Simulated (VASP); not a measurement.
# Band-edge properties of MgO (P-6m2), part 4 of 7

Wanted: where the band edges of MgO lie, how heavy the carriers are and how strain moves the gap. The start is a computed cell from the Materials Project.

VASP 6.6.1, plane waves and PAW; the level of theory is named at each step.

So far, least gap on mesh and path (eV): step 3 (bands on a dense mesh) 2.92; step 6 (k-mesh 10×10×10, points per path segment 16) 2.92.

**8. Bands of the strained cell, strain hydrostatic -0.5 %**

Level of this step: PBEsol; plane waves and PAW (Mg, O) (VASP).

The gap is read at the strained, relaxed geometry.

File INCAR:

```
SYSTEM = MgO
PREC = Accurate
ENCUT = 520
EDIFF = 1E-06
NELM = 100
ISMEAR = 0
SIGMA = 0.02
LREAL = .FALSE.
ALGO = Normal
GGA = PS
NBANDS = 16
LORBIT = 11
LWAVE = .FALSE.
LCHARG = .FALSE.
KPAR = 4
ISIF = 2
```

File POSCAR:

```
MgO
1.0
    2.9233308472      0.0000000000      0.0000000000
   -1.4616654236      2.5316787771      0.0000000000
    0.0000000000      0.0000000000      2.6662816000
Mg O
1 1
Direct
    0.0000000000      0.0000000000      0.0000000000
    0.3333333330      0.6666666670      0.5000000000
```

File KPOINTS:

```
Automatic mesh
0
Gamma
10 10 10
0 0 0
```

File KPOINTS_OPT:

```
Line mode
16
Line-mode
Reciprocal
  0.00000000   0.00000000   0.00000000 GAMMA
  0.50000000   0.00000000   0.00000000 M

  0.50000000   0.00000000   0.00000000 M
  0.33333333   0.33333333   0.00000000 K

  0.33333333   0.33333333   0.00000000 K
  0.00000000   0.00000000   0.00000000 GAMMA

  0.00000000   0.00000000   0.00000000 GAMMA
  0.00000000   0.00000000   0.50000000 A

  0.00000000   0.00000000   0.50000000 A
  0.50000000   0.00000000   0.50000000 L

  0.50000000   0.00000000   0.50000000 L
  0.33333333   0.33333333   0.50000000 H

  0.33333333   0.33333333   0.50000000 H
  0.00000000   0.00000000   0.50000000 A

  0.50000000   0.00000000   0.50000000 L
  0.50000000   0.00000000   0.00000000 M

  0.33333333   0.33333333   0.00000000 K
  0.33333333   0.33333333   0.50000000 H
```

The projector-augmented-wave data sets are Mg and O (PBE family, release 64).

Started as:

```console
mpirun -np 4 vasp_std
```

What it wrote:

```text
[... set-up lines as in an earlier step ...]
 entering main loop
       N       E                     dE             d eps       ncg     rms          rms(c)
DAV:   1     0.156774746343E+02    0.15677E+02   -0.42889E+03  3016   0.444E+02
DAV:   2    -0.127986478327E+02   -0.28476E+02   -0.27644E+02  3616   0.113E+02
DAV:   3    -0.133894581252E+02   -0.59081E+00   -0.59055E+00  3304   0.132E+01
DAV:   4    -0.133908735878E+02   -0.14155E-02   -0.14154E-02  3544   0.714E-01
DAV:   5    -0.133908778552E+02   -0.42674E-05   -0.42674E-05  3320   0.370E-02    0.683E+00
DAV:   6    -0.118865443930E+02    0.15043E+01   -0.75898E+00  3016   0.107E+01    0.229E+00
DAV:   7    -0.118475690410E+02    0.38975E-01   -0.70675E-02  3352   0.165E+00    0.137E+00
DAV:   8    -0.118234430318E+02    0.24126E-01   -0.40728E-02  3144   0.147E+00    0.330E-01
DAV:   9    -0.118226768695E+02    0.76616E-03   -0.90940E-04  3448   0.157E-01    0.185E-01
DAV:  10    -0.118224955582E+02    0.18131E-03   -0.53636E-04  3248   0.142E-01    0.118E-02
DAV:  11    -0.118224962103E+02   -0.65212E-06   -0.15028E-05  3368   0.173E-02    0.313E-03
DAV:  12    -0.118224970601E+02   -0.84971E-06   -0.37655E-07  2232   0.374E-03
   1 F= -.11822497E+02 E0= -.11822497E+02  d E =-.221525E-43
 Start KPOINTS_OPT (optional k-point list driver)
k-point batch [1-84\144]
       N       E                     dE             ncg
DAV:   1     0.909956979832E+03   -0.19193E+05     2968
DAV:   2    -0.143987681223E+04   -0.23498E+04     3632
DAV:   3    -0.149288935647E+04   -0.53013E+02     3232
DAV:   4    -0.149301143543E+04   -0.12208E+00     3528
DAV:   5    -0.149301183220E+04   -0.39677E-03     3304
DAV:   6    -0.149301183382E+04   -0.16181E-05     3384
DAV:   7    -0.149301183383E+04   -0.15585E-07     2568
k-point batch [85-144\144]
       N       E                     dE             ncg
DAV:   1     0.831731792118E+04   -0.22904E+05     2136
DAV:   2     0.672482303353E+04   -0.15925E+04     2632
DAV:   3     0.669509299014E+04   -0.29730E+02     2352
DAV:   4     0.669502544778E+04   -0.67542E-01     2456
DAV:   5     0.669502523050E+04   -0.21729E-03     2504
DAV:   6     0.669502522967E+04   -0.82449E-06     2256
```

Elapsed: 4.2 s, on 4 MPI ranks of Intel Xeon 6975P-C (Granite Rapids), shared host; peak memory 0.64 GiB.

OUTCAR, selected parts (step 8):

```text
   NELECT =       8.0000    total number of electrons

 E-fermi :   3.4825

 k-point     1 :       0.0000    0.0000    0.0000
  band No.  band energies     occupation
      1     -14.1541      2.00000
      2       2.6795      2.00000
      3       2.6795      2.00000
      4       2.8896      2.00000
      5       6.3308      0.00000
      6      15.0399      0.00000
      7      18.8720      0.00000
      8      18.8720      0.00000
      9      23.1167      0.00000
    ...

  Total       -0.2979314     -0.2979314     -0.2667666      0.0000000     -0.0000000      0.0000000
  in kB      -24.1899097    -24.1899097    -21.6595514      0.0000000     -0.0000000      0.0000000
  external PRESSURE =     -23.3464569 kB  Pullay stress =       0.0000000 kB

 POSITION                                       TOTAL-FORCE (eV/Angst)
 -----------------------------------------------------------------------------------
      0.00000      0.00000      0.00000        -0.000000      0.000000      0.000000
     -0.00000      1.68779      1.33314         0.000000     -0.000000      0.000000
 -----------------------------------------------------------------------------------
    total drift:                                0.000002     -0.000001     -0.000000

  FREE ENERGIE OF THE ION-ELECTRON SYSTEM (eV)
  ---------------------------------------------------
  free  energy   TOTEN  =       -11.8224970601 eV

  energy  without entropy=      -11.8224970601  energy(sigma->0) =      -11.82249706

[... 9 parts as in an earlier step ...]

[... 8 further parts left out ...]
```

Numbers from this step:

- bands: 16
- Fermi energy: 3.482 eV
- pressure: -2.335 GPa
- least gap on mesh and path: 3.032 eV
- least direct gap on mesh and path: 3.441 eV
- valence top at k: 0.3333, 0.3333, 0

Electronic bands along the path, in eV, zero at the valence-band top; v1 is the highest filled band, c1 the lowest empty one:

```
          point     v3     v2     v1    c1     c2
              Γ  -0.62  -0.62  -0.41  3.03  11.74
0.47 of the way  -3.02  -0.96  -0.25  5.21  11.11
              M  -5.01  -1.35  -0.05  6.54  10.64
0.47 of the way  -4.73  -2.22  -0.03  7.43  10.71
              K  -3.79  -3.78   0.00  8.41  11.39
0.47 of the way  -3.68  -1.57  -0.17  6.25  10.65
              Γ  -0.62  -0.62  -0.41  3.03  11.74
0.53 of the way  -3.64  -0.34  -0.34  5.53  11.51
              A  -5.48  -0.10  -0.10  8.29   9.05
0.47 of the way  -4.82  -1.79  -0.45  7.57  10.28
              L  -3.81  -3.45  -0.85  5.74  11.37
0.53 of the way  -3.71  -3.18  -1.58  6.01  11.73
              H  -3.60  -2.56  -2.55  6.24  10.59
0.47 of the way  -4.42  -2.33  -0.91  6.94  11.43
              A  -5.48  -0.10  -0.10  8.29   9.05
      jump to L  -3.81  -3.45  -0.85  5.74  11.37
0.47 of the way  -4.24  -2.33  -1.08  6.85  10.08
              M  -5.01  -1.35  -0.05  6.54  10.64
      jump to K  -3.79  -3.78   0.00  8.41  11.39
0.53 of the way  -3.17  -3.15  -2.17  7.42  11.37
              H  -3.60  -2.56  -2.55  6.24  10.59
```

Of the projections kept (Mg, O), the largest for each band there; the rest of the weight can lie on other orbitals:

```
point      v3      v2      v1       c1       c2
    Γ  O 0.96  O 0.96  O 0.96  Mg 0.51  Mg 0.99
    M  O 0.79  O 0.94  O 0.98  Mg 0.64   O 0.61
    K  O 0.87  O 0.80  O 0.98   O 0.73   O 0.55
    Γ  O 0.96  O 0.96  O 0.96  Mg 0.51  Mg 0.99
    A  O 0.76  O 0.99  O 0.99  Mg 0.54   O 0.70
    L  O 0.87  O 0.89  O 0.97  Mg 0.97  Mg 0.78
```

The electronic bands as a text plot (rows in eV, shown from -5.5 to 8.8 only):

```
    8.5 |          +              ++              ++       +
    7.9 |         + +            +  +            +          ++
    7.3 |        +   +          +    +          +             +
    6.7 |     +++     +               +        +      +++++    +
    6.1 |    +         +       +       + ++++++      +          +
    5.5 |   +           +               +           +
    4.9 |  +                  +
    4.3 |                +   +
    3.7 | +               + +
    3.1 |+                 +
    2.5 |
    1.9 |
    1.3 |
    0.8 |
    0.2 |     *********          **                *      *
   -0.4 |*****         ********** *****         ****     * **
   -1.0 | *****         *** *      *   ***     * *  ******
   -1.6 |      **     **            *     *   *           *  *
   -2.2 |        *   *   *   *       *     * *  *      *
   -2.8 |  *      *     *             *    *****      *       ***
   -3.4 |   *       *  *      *        *******      **      **  *
   -4.0 |    *     ****                ****   **    * *    *
   -4.6 |     *  **            *     **         *      **
   -5.2 |      **               *****            ***     **
         Γ     M   K       Γ     A      L   H      A|L   M|K    H
```

On this path the gap is indirect, 3.03 eV, with the valence top at K and the conduction bottom at Γ. The least direct gap is 3.44 eV.

**9. Strained cell, atoms relaxed, strain hydrostatic 0.5 %**

Changes to INCAR since step 8:

```diff
@@ -10,3 +10,3 @@
 GGA = PS
-NBANDS = 16
+NBANDS = 10
 LORBIT = 11
@@ -15,2 +15,5 @@
 KPAR = 4
+IBRION = 2
+NSW = 30
 ISIF = 2
+EDIFFG = -0.003
```

File POSCAR:

```
MgO
1.0
    2.9527110568      0.0000000000      0.0000000000
   -1.4763555284      2.5571227849      0.0000000000
    0.0000000000      0.0000000000      2.6930784000
Mg O
1 1
Direct
    0.0000000000      0.0000000000      0.0000000000
    0.3333333330      0.6666666670      0.5000000000
```

KPOINTS is that of step 8.

Started as:

```console
mpirun -np 4 vasp_std
```

What it wrote:

```text
[... set-up lines as in an earlier step ...]
 entering main loop
       N       E                     dE             d eps       ncg     rms          rms(c)
DAV:   1     0.137899327661E+02    0.13790E+02   -0.46910E+03  1936   0.710E+02
DAV:   2    -0.127152676209E+02   -0.26505E+02   -0.25593E+02  1898   0.136E+02
DAV:   3    -0.133692458819E+02   -0.65398E+00   -0.65351E+00  2024   0.199E+01
DAV:   4    -0.133708096886E+02   -0.15638E-02   -0.15638E-02  1868   0.111E+00
[...]
DAV:  10    -0.118069504328E+02    0.17153E-03   -0.76621E-04  1774   0.235E-01    0.147E-02
DAV:  11    -0.118069495600E+02    0.87279E-06   -0.11116E-05  1816   0.222E-02    0.611E-03
DAV:  12    -0.118069504363E+02   -0.87631E-06   -0.63513E-07   998   0.698E-03
   1 F= -.11806950E+02 E0= -.11806950E+02  d E =-.118070E+02
[...]
reached required accuracy - stopping structural energy minimisation
```

It took 2.2 s on 4 MPI ranks; peak memory 0.57 GiB; 6.2 s of CPU time.

From OUTCAR (step 9):

```text
  Total       -0.7589495     -0.7589495     -0.8551816      0.0000000      0.0000000      0.0000000
  in kB      -59.8001013    -59.8001012    -67.3825451      0.0000000      0.0000000      0.0000000
  external PRESSURE =     -62.3275825 kB  Pullay stress =       0.0000000 kB

 POSITION                                       TOTAL-FORCE (eV/Angst)
 -----------------------------------------------------------------------------------
      0.00000      0.00000      0.00000        -0.000000      0.000000      0.000000
     -0.00000      1.70475      1.34654         0.000000      0.000000      0.000000
 -----------------------------------------------------------------------------------
    total drift:                                0.000002     -0.000001     -0.000000

  FREE ENERGIE OF THE ION-ELECTRON SYSTEM (eV)
  ---------------------------------------------------
  free  energy   TOTEN  =       -11.8069504363 eV

  energy  without entropy=      -11.8069504363  energy(sigma->0) =      -11.80695044

[... 2 parts as in an earlier step ...]

[... 2 further parts left out ...]
[key lines of the parts left out:]
E-fermi :   3.2367
```

The forces vanish from the start, and no atom moves.

**10. Bands of the strained cell, strain hydrostatic 0.5 %**

Changes to INCAR since step 9:

```diff
@@ -10,3 +10,3 @@
 GGA = PS
-NBANDS = 10
+NBANDS = 16
 LORBIT = 11
@@ -15,5 +15,2 @@
 KPAR = 4
-IBRION = 2
-NSW = 30
 ISIF = 2
-EDIFFG = -0.003
```

POSCAR is that of step 9.

KPOINTS is that of step 9.

KPOINTS_OPT is that of step 8.

Started as:

```console
mpirun -np 4 vasp_std
```

What it wrote:

```text
[... set-up lines as in an earlier step ...]
 entering main loop
       N       E                     dE             d eps       ncg     rms          rms(c)
DAV:   1     0.161208017758E+02    0.16121E+02   -0.41984E+03  3016   0.442E+02
DAV:   2    -0.127423045750E+02   -0.28863E+02   -0.28098E+02  3624   0.113E+02
DAV:   3    -0.133693762693E+02   -0.62707E+00   -0.62684E+00  3304   0.133E+01
DAV:   4    -0.133708107174E+02   -0.14344E-02   -0.14344E-02  3544   0.723E-01
[...]
DAV:  10    -0.118069490995E+02    0.22137E-03   -0.61045E-04  3232   0.152E-01    0.129E-02
DAV:  11    -0.118069495375E+02   -0.43802E-06   -0.17373E-05  3344   0.182E-02    0.338E-03
DAV:  12    -0.118069505044E+02   -0.96685E-06   -0.46936E-07  2400   0.402E-03
   1 F= -.11806951E+02 E0= -.11806951E+02  d E =-.782816E-77
 Start KPOINTS_OPT (optional k-point list driver)
k-point batch [1-84\144]
       N       E                     dE             ncg
DAV:   1     0.778283318684E+03   -0.19864E+05     2960
DAV:   2    -0.154780943135E+04   -0.23261E+04     3544
DAV:   3    -0.160081501328E+04   -0.53006E+02     3232
DAV:   4    -0.160094444243E+04   -0.12943E+00     3488
DAV:   5    -0.160094488082E+04   -0.43839E-03     3288
DAV:   6    -0.160094488266E+04   -0.18479E-05     3384
DAV:   7    -0.160094488269E+04   -0.21664E-07     2520
k-point batch [85-144\144]
       N       E                     dE             ncg
DAV:   1     0.846048187163E+04   -0.22444E+05     2120
DAV:   2     0.686978593293E+04   -0.15907E+04     2712
DAV:   3     0.683802622609E+04   -0.31760E+02     2360
DAV:   4     0.683795017620E+04   -0.76050E-01     2560
DAV:   5     0.683794992165E+04   -0.25455E-03     2328
DAV:   6     0.683794992066E+04   -0.98659E-06     2344
```

Elapsed: 4.6 s, on 4 MPI ranks; peak memory 0.64 GiB; 15 s of CPU time.

OUTCAR, selected parts (step 10):

```text
  Total       -0.7607160     -0.7607160     -0.8571141      0.0000000      0.0000000      0.0000000
  in kB      -59.9392918    -59.9392918    -67.5348155      0.0000000      0.0000000      0.0000000
  external PRESSURE =     -62.4711330 kB  Pullay stress =       0.0000000 kB

 POSITION                                       TOTAL-FORCE (eV/Angst)
 -----------------------------------------------------------------------------------
      0.00000      0.00000      0.00000         0.000000      0.000000      0.000000
     -0.00000      1.70475      1.34654        -0.000000      0.000000      0.000000
 -----------------------------------------------------------------------------------
    total drift:                                0.000002     -0.000001     -0.000000

  FREE ENERGIE OF THE ION-ELECTRON SYSTEM (eV)
  ---------------------------------------------------
  free  energy   TOTEN  =       -11.8069505044 eV

  energy  without entropy=      -11.8069505044  energy(sigma->0) =      -11.80695050

[... 2 parts as in an earlier step ...]

[... 1 further part left out ...]
[key lines of the parts left out:]
E-fermi :   3.3244
```

Electronic bands along the path, in eV, zero at the valence-band top; v1 is the highest filled band, c1 the lowest empty one:

```
          point     v3     v2     v1    c1     c2
              Γ  -0.60  -0.60  -0.40  2.81  11.64
0.53 of the way  -3.35  -1.01  -0.21  5.35  10.64
              M  -4.87  -1.31  -0.05  6.39  10.30
0.53 of the way  -4.51  -2.35  -0.02  7.47  10.40
              K  -3.68  -3.67   0.00  8.26  11.04
0.53 of the way  -3.24  -1.28  -0.21  5.55  10.67
              Γ  -0.60  -0.60  -0.40  2.81  11.64
0.47 of the way  -3.10  -0.38  -0.38  4.91  11.51
              A  -5.34  -0.09  -0.09  8.03   8.81
0.53 of the way  -4.52  -2.06  -0.51  7.08  10.37
              L  -3.70  -3.34  -0.82  5.65  11.17
0.53 of the way  -3.60  -3.08  -1.52  5.92  11.43
              H  -3.49  -2.49  -2.45  6.17  10.29
0.47 of the way  -4.30  -2.26  -0.88  6.82  11.13
              A  -5.34  -0.09  -0.09  8.03   8.81
      jump to L  -3.70  -3.34  -0.82  5.65  11.17
0.47 of the way  -4.12  -2.26  -1.05  6.75   9.80
              M  -4.87  -1.31  -0.05  6.39  10.30
      jump to K  -3.68  -3.67   0.00  8.26  11.04
0.47 of the way  -3.19  -3.18  -1.75  7.52  11.07
              H  -3.49  -2.49  -2.45  6.17  10.29
```

Of the projections kept (Mg, O), the largest for each band there; the rest of the weight can lie on other orbitals:

```
point      v3      v2      v1       c1       c2
    Γ  O 0.97  O 0.97  O 0.96  Mg 0.51  Mg 0.99
    M  O 0.79  O 0.95  O 0.98  Mg 0.64   O 0.61
    K  O 0.80  O 0.88  O 0.98   O 0.74   O 0.55
    Γ  O 0.97  O 0.97  O 0.96  Mg 0.51  Mg 0.99
    A  O 0.76  O 0.99  O 0.99  Mg 0.54   O 0.70
    L  O 0.88  O 0.89  O 0.97  Mg 0.97  Mg 0.77
```

The electronic bands as a text plot (rows in eV, shown from -5.3 to 8.5 only):

```
    8.2 |         +++             ++              ++       ++
    7.6 |            +           +  +            +           +
    7.1 |        +              +    +          +      +      +
    6.5 |     +++     +               +       ++      + +++    +
    5.9 |    +         +       +       +++++++      ++          +
    5.3 |   +           +
    4.8 |  +                  +
    4.2 |                +   +
    3.6 | +                 +
    3.0 |+                ++
    2.4 |
    1.9 |
    1.3 |
    0.7 |
    0.1 |    **********         ***                *      *
   -0.4 |****          *********  *****         ****     * **
   -1.0 | *****         *** *      *   ***     * *  ******
   -1.6 |      **     **            *     *   *           *  *
   -2.2 |        *   *   *   *       *     ***  *      *      *
   -2.7 |  *      *     *             *    *****      *       ***
   -3.3 |   *       *  *      *        *******      **      **  *
   -3.9 |    *     ****               ****    **    * *    *
   -4.5 |     *  **            *     *          *      ***
   -5.0 |      **               *****            ***      *
         Γ     M   K       Γ     A      L   H      A|L   M|K    H
```

The path shows an indirect gap of 2.81 eV (valence top at K, conduction bottom at Γ). The least direct gap is 3.21 eV.

**11. Strained cell, atoms relaxed, strain along x -0.5 %**

Changes to INCAR since step 10:

```diff
@@ -10,3 +10,3 @@
 GGA = PS
-NBANDS = 16
+NBANDS = 10
 LORBIT = 11
@@ -15,2 +15,5 @@
 KPAR = 4
+IBRION = 2
+NSW = 30
 ISIF = 2
+EDIFFG = -0.003
```

File POSCAR:

```
MgO
1.0
    2.9233308472      0.0000000000      0.0000000000
   -1.4616654236      2.5444007810      0.0000000000
    0.0000000000      0.0000000000      2.6796800000
Mg O
1 1
Direct
    0.0000000000      0.0000000000      0.0000000000
    0.3333333330      0.6666666670      0.5000000000
```

KPOINTS is that of step 10.

Started as:

```console
mpirun -np 4 vasp_std
```

What it wrote:

```text
[... set-up lines as in an earlier step ...]
 entering main loop
       N       E                     dE             d eps       ncg     rms          rms(c)
DAV:   1     0.141405424187E+02    0.14141E+02   -0.46067E+03  4304   0.709E+02
DAV:   2    -0.127814704010E+02   -0.26922E+02   -0.26151E+02  4152   0.139E+02
DAV:   3    -0.133831753529E+02   -0.60170E+00   -0.60127E+00  4452   0.192E+01
DAV:   4    -0.133846187137E+02   -0.14434E-02   -0.14433E-02  4114   0.105E+00
[...]
DAV:  10    -0.118186479074E+02    0.16248E-03   -0.75202E-04  3934   0.230E-01    0.138E-02
DAV:  11    -0.118186470764E+02    0.83103E-06   -0.10988E-05  4060   0.228E-02    0.577E-03
DAV:  12    -0.118186477432E+02   -0.66678E-06   -0.54182E-07  2166   0.665E-03
   1 F= -.11818648E+02 E0= -.11818648E+02  d E =-.118186E+02
[...]
reached required accuracy - stopping structural energy minimisation
```

Elapsed: 3.6 s, on 4 MPI ranks; peak memory 0.65 GiB; 12 s of CPU time.

From OUTCAR (step 11):

```text
  Total       -0.3319161     -0.4800816     -0.5837948      0.0000000      0.0000000      0.0000000
  in kB      -26.6804071    -38.5903953    -46.9271748      0.0000000      0.0000000      0.0000000
  external PRESSURE =     -37.3993257 kB  Pullay stress =       0.0000000 kB

 POSITION                                       TOTAL-FORCE (eV/Angst)
 -----------------------------------------------------------------------------------
      0.00000      0.00000      0.00000         0.000000     -0.000088      0.000000
     -0.00000      1.69627      1.33984        -0.000000      0.000088      0.000000
 -----------------------------------------------------------------------------------
    total drift:                                0.000002     -0.000014     -0.000000

  FREE ENERGIE OF THE ION-ELECTRON SYSTEM (eV)
  ---------------------------------------------------
  free  energy   TOTEN  =       -11.8186477432 eV

  energy  without entropy=      -11.8186477432  energy(sigma->0) =      -11.81864774

[... 1 part as in an earlier step ...]

[... 3 further parts left out ...]
[key lines of the parts left out:]
E-fermi :   3.3393
```

The run keeps the 4 symmetry operations of its start, so it cannot find a distortion of lower symmetry.

No atom moved by 0.005 Å in the relaxation.

(Continued in part 5 of 7.)

[Lines on the potential files, build, host, timing and source positions are cut from VASP's logs without a mark.]

[Logs are printed without paths, hosts, clocks, repeated set-up lines and the standing remarks that a program may print on its own settings, such as how far it seeks lower states.]

[Hosts, paths, dates, database ids (printed as entryN), source tags and the programs' standing remarks are cut or masked in the printed files.]

[In band tables of VASP the shares of atoms and orbitals are scaled to a sum of 1 inside the atoms' spheres.]

[Gaps and slopes under strain along one axis are those of the sampled path and mesh points; where strain splits equal valleys, another of them can be the edge.]
